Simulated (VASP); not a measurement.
# In4Te3 in VASP: notebook, part 2 of 2

VASP 6.6.1. The steps go on from the part before.

## (4) Work function, PBE

Contents of INCAR:

```
PREC = Accurate
ENCUT = 520
EDIFF = 1E-7
ISMEAR = -1
SIGMA = 0.05
LREAL = F
LASPH = T
NELM = 60
ALGO = Normal
ISIF = 2
LWAVE = F
LCHARG = F
LDIPOL = T
IDIPOL = 3
DIPOL = 0.5 0.5 0.500
GGA = PE
EFIELD = 0
LVHAR = T
LVACPOTAV = T
```

Contents of KPOINTS:

```
Automatic mesh
0
Gamma
  7 7 1
```

Contents of POSCAR:

```
In4Te3
1.0
    3.6100000000      0.0000000000      0.0000000000
    0.0000000000      3.6100000000      0.0000000000
    0.0000000000      0.0000000000     25.8300000000
In Te
4 3
Direct
    0.0000000000      0.0000000000      0.2903600465
    0.0000000000      0.0000000000      0.4301200155
    0.0000000000      0.0000000000      0.5698799845
    0.0000000000      0.0000000000      0.7096399535
    0.5000000000      0.5000000000      0.3602400310
    0.5000000000      0.5000000000      0.5000000000
    0.5000000000      0.5000000000      0.6397599690
```

Potentials or basis: VASP PAW PBE potentials, release 64 (In_d, Te).

On the command line:

```
$ cat potpaw_PBE.64/In_d/POTCAR potpaw_PBE.64/Te/POTCAR > POTCAR
$ mpirun -np 1 vasp_std > vasp.out
```

OUTCAR:

```text
PREC = Accurate
   ENCUT = 520
   EDIFF = 1E-7
   ISMEAR = -1
   LREAL = F
   LASPH = T
   NELM = 60
   ISIF = 2
   GGA = PE

 ion  position               nearest neighbor table
   1  0.000  0.000  0.290-   5 3.13   5 3.13   5 3.13   5 3.13   2 3.61
   2  0.000  0.000  0.430-   5 3.13   6 3.13   5 3.13   6 3.13   5 3.13   6 3.13   5 3.13   6 3.13
                             3 3.61   1 3.61
   3  0.000  0.000  0.570-   6 3.13   7 3.13   6 3.13   7 3.13   6 3.13   7 3.13   6 3.13   7 3.13
                             2 3.61   4 3.61
   4  0.000  0.000  0.710-   7 3.13   7 3.13   7 3.13   7 3.13   3 3.61
   5  0.500  0.500  0.360-   2 3.13   2 3.13   2 3.13   2 3.13   1 3.13   1 3.13   1 3.13   1 3.13
                             6 3.61
   6  0.500  0.500  0.500-   2 3.13   3 3.13   2 3.13   3 3.13   2 3.13   3 3.13   2 3.13   3 3.13
                             5 3.61   7 3.61
   7  0.500  0.500  0.640-   3 3.13   3 3.13   3 3.13   3 3.13   4 3.13   4 3.13   4 3.13   4 3.13
                             6 3.61

  LATTYP: Found a simple tetragonal cell.
 ALAT       =     3.6100000000
 C/A-ratio  =     7.1551246537

  Lattice vectors:

 A1 = (   3.6100000000,   0.0000000000,   0.0000000000)
 A2 = (   0.0000000000,   3.6100000000,   0.0000000000)
 A3 = (   0.0000000000,   0.0000000000,  25.8300000000)

Analysis of symmetry for initial positions (statically):
=====================================================================
 Subroutine PRICEL returns:
 Original cell was already a primitive cell.

 Routine SETGRP: Setting up the symmetry group for a
 simple tetragonal supercell.

 Subroutine GETGRP returns: Found 16 space group operations
 (whereof 16 operations were pure point group operations)
 out of a pool of 16 trial point group operations.

The static configuration has the point symmetry D_4h.

Analysis of symmetry for dynamics (positions and initial velocities):
=====================================================================
 Subroutine PRICEL returns:
 Original cell was already a primitive cell.

 Routine SETGRP: Setting up the symmetry group for a
 simple tetragonal supercell.

 Subroutine GETGRP returns: Found 16 space group operations
 (whereof 16 operations were pure point group operations)
 out of a pool of 16 trial point group operations.

The dynamic configuration has the point symmetry D_4h.

 Subroutine INISYM returns: Found 16 space group operations
 (whereof 16 operations are pure point group operations),
 and found     1 'primitive' translations

----------------------------------------------------------------------------------------

                                     Primitive cell

  volume of cell :     336.6191

  direct lattice vectors                    reciprocal lattice vectors
     3.610000000  0.000000000  0.000000000     0.277008310  0.000000000  0.000000000
     0.000000000  3.610000000  0.000000000     0.000000000  0.277008310  0.000000000
     0.000000000  0.000000000 25.830000000     0.000000000  0.000000000  0.038714673

  length of vectors
     3.610000000  3.610000000 25.830000000     0.277008310  0.277008310  0.038714673

  position of ions in fractional coordinates (direct lattice)
[... 43 lines left out ...]

 Following reciprocal coordinates:
            Coordinates               Weight
  0.000000  0.000000  0.000000      1.000000
  0.142857  0.000000  0.000000      4.000000
  0.285714  0.000000  0.000000      4.000000
  0.428571  0.000000  0.000000      4.000000
  0.142857  0.142857  0.000000      4.000000
  0.285714  0.142857  0.000000      8.000000
  0.428571  0.142857  0.000000      8.000000
  0.285714  0.285714  0.000000      4.000000
  0.428571  0.285714  0.000000      8.000000
  0.428571  0.428571  0.000000      4.000000
   k-points           NKPTS =     10   k-points in BZ     NKDIM =     10   number of bands    NBANDS=     42
   number of dos      NEDOS =    301   number of ions     NIONS =      7
   total plane-waves  NPLWV = 150528
   dimension x,y,z NGX =    28 NGY =   28 NGZ =  192
   dimension x,y,z NGXF=    56 NGYF=   56 NGZF=  384
   ions per type =               4   3
   NGX,Y,Z   is equivalent  to a cutoff of  12.89, 12.89, 12.36 a.u.
   NGXF,Y,Z  is equivalent  to a cutoff of  25.79, 25.79, 24.71 a.u.
 SYSTEM =  unknown system
   PREC   = accura    normal or accurate (medium, high low for compatibility)
   ISTART =      0    job   : 0-new  1-cont  2-samecut
   ICHARG =      2    charge: 1-file 2-atom 10-const
   ISPIN  =      1    spin polarized calculation?
   LNONCOLLINEAR =      F non collinear calculations
   LSORBIT =      F    spin-orbit coupling
   LASPH  =      T    aspherical Exc in radial PAW
   ENCUT  =  520.0 eV  38.22 Ry    6.18 a.u.   6.71  6.71 48.03*2*pi/ulx,y,z
   NELM   =     60;   NELMIN=  2; NELMDL= -5     # of ELM steps
   EDIFF  = 0.1E-06   stopping-criterion for ELM
   LREAL  =      F    real-space projection
[... 7 lines left out ...]
   TEBEG  =    0.0;   TEEND  =   0.0 temperature during run
   PSTRESS=    0.0 pullay stress
   NELECT =      70.0000    total number of electrons
   NUPDOWN=      -1.0000    fix difference up-down
   EMIN   =  10.00;   EMAX   =-10.00  energy-range for DOS
   EFERMI =   0.00;   METHOD = LEGACY
   ISMEAR =    -1;   SIGMA  =   0.05  broadening in eV -4-tet -1-fermi 0-gaus
   EFERMI_NEDOS =   21; number of points for ismear=-14 and -15
   IALGO  =     38    algorithm
   IMIX   =      4    mixing-type and parameters
     AMIX     =   0.40;   BMIX     =  1.00
     AMIX_MAG =   1.60;   BMIX_MAG =  1.00
  volume/ion in A,a.u.               =      48.09       324.52
  Fermi-wavevector in a.u.,A,eV,Ry     =   0.969902  1.832849 12.799138  0.940710
  Thomas-Fermi vector in A             =   2.099993
   LORBIT       =      0    0 simple, 1 ext, 2 COOP (PROOUT), +10 PAW based schemes
   GGA     = PE    functional components
   LHFCALC =     F    Hartree Fock is set to
   AEXX    =    0.0000 exact exchange contribution
   IVDW    =     0    specifies the selected vdW correction
   LEPSILON=     F    determine dielectric tensor
   LRPA    =     F    only Hartree local field effects (RPA)
 non-spin polarized calculation
  energy-cutoff  :      520.00
  volume of cell :      336.62
 maximum number of plane-waves:      9100
 NGX is ok and might be reduce to    28
   NGX = 13   NGY = 13   NGZ = 97

 number of electron      69.9999962 magnetization

 dipolmoment           0.000000      0.000000     -0.000000 electrons x Angstroem

 Free energy of the ion-electron system (eV)
  ---------------------------------------------------
  ext. energy  EPLUGINS =         0.00000000
  ---------------------------------------------------
  free energy    TOTEN  =       -18.83774299 eV

  energy without entropy =      -18.80556426  energy(sigma->0) =      -18.82165363

 E-fermi :   2.6287     XC(G=0):  -6.0224

 val. band max:        2.5470740785   @ k =   0.4286   0.0000   0.0000
 cond. band min:       2.6806129951   @ k =   0.2857   0.0000   0.0000
 fundamental gap:      0.1335389166
 Fermi energy:         2.6287493383

 k-point     1 :       0.0000    0.0000    0.0000
  band No.  band energies     occupation
      1     -12.2428      2.00000
      2     -12.2360      2.00000
      3     -12.2069      2.00000
      4     -12.1351      2.00000
      5     -12.1209      2.00000
      6     -12.1209      2.00000
[... 439 lines left out ...]
     41       3.9433      0.00000
     42       4.3881      0.00000

------------------------ aborting loop because EDIFF is reached ----------------------------------------

  FORCE on cell =-STRESS in cart. coord.  units (eV):
  Direction    XX          YY          ZZ          XY          YZ          ZX
  --------------------------------------------------------------------------------------
  -------------------------------------------------------------------------------------
  Total       11.5429939     11.5429939     11.2504664      0.0000000      0.0000000      0.0000000
  in kB       54.9402002     54.9402002     53.5478821      0.0000000      0.0000000      0.0000000
  external PRESSURE =      54.4760942 kB  Pullay stress =       0.0000000 kB

 VOLUME and BASIS-vectors are now :
 -----------------------------------------------------------------------------
  energy-cutoff  :      520.00
  volume of cell :      336.62
      direct lattice vectors                 reciprocal lattice vectors
     3.610000000  0.000000000  0.000000000     0.277008310  0.000000000  0.000000000
     0.000000000  3.610000000  0.000000000     0.000000000  0.277008310  0.000000000
     0.000000000  0.000000000 25.830000000     0.000000000  0.000000000  0.038714673

 POSITION                                       TOTAL-FORCE (eV/Angst)
 -----------------------------------------------------------------------------------
      0.00000      0.00000      7.50000        -0.000000      0.000000     -0.797248
      0.00000      0.00000     11.11000        -0.000000     -0.000000      0.057204
      0.00000      0.00000     14.72000         0.000000     -0.000000     -0.057204
      0.00000      0.00000     18.33000        -0.000000      0.000000      0.797248
      1.80500      1.80500      9.30500        -0.000000      0.000000     -0.398637
      1.80500      1.80500     12.91500        -0.000000     -0.000000      0.000000
      1.80500      1.80500     16.52500         0.000000     -0.000000      0.398637
 -----------------------------------------------------------------------------------
    total drift:                               -0.000000     -0.000000      0.000000

  FREE ENERGIE OF THE ION-ELECTRON SYSTEM (eV)
  ---------------------------------------------------
  free  energy   TOTEN  =       -18.8377429942 eV

  energy  without entropy=      -18.8055642608  energy(sigma->0) =      -18.82165363

 vacuum level on the upper side and lower side of the slab         6.724         6.724
```

It took 5.3 min on 1 thread of Intel Xeon Platinum 8259CL at 2.50GHz (Skylake/Cascade Lake), shared host; peak memory 0.43 GiB.

Results:

```yaml
Free_energy: -18.8377 eV
Largest_force: 0.797 eV/Å
Band_gap_on_the_k_mesh: none (metal or under the smearing width)
Work_function_of_the_upper_face: 4.10 eV
Work_function_of_the_lower_face: 4.10 eV
```

Forces in eV/Å, atoms in the order of the input:
```
In   0.000  0.000 -0.797
In   0.000  0.000  0.057
In   0.000  0.000 -0.057
In   0.000  0.000  0.797
Te   0.000  0.000 -0.399
Te   0.000  0.000  0.000
Te   0.000  0.000  0.399
```
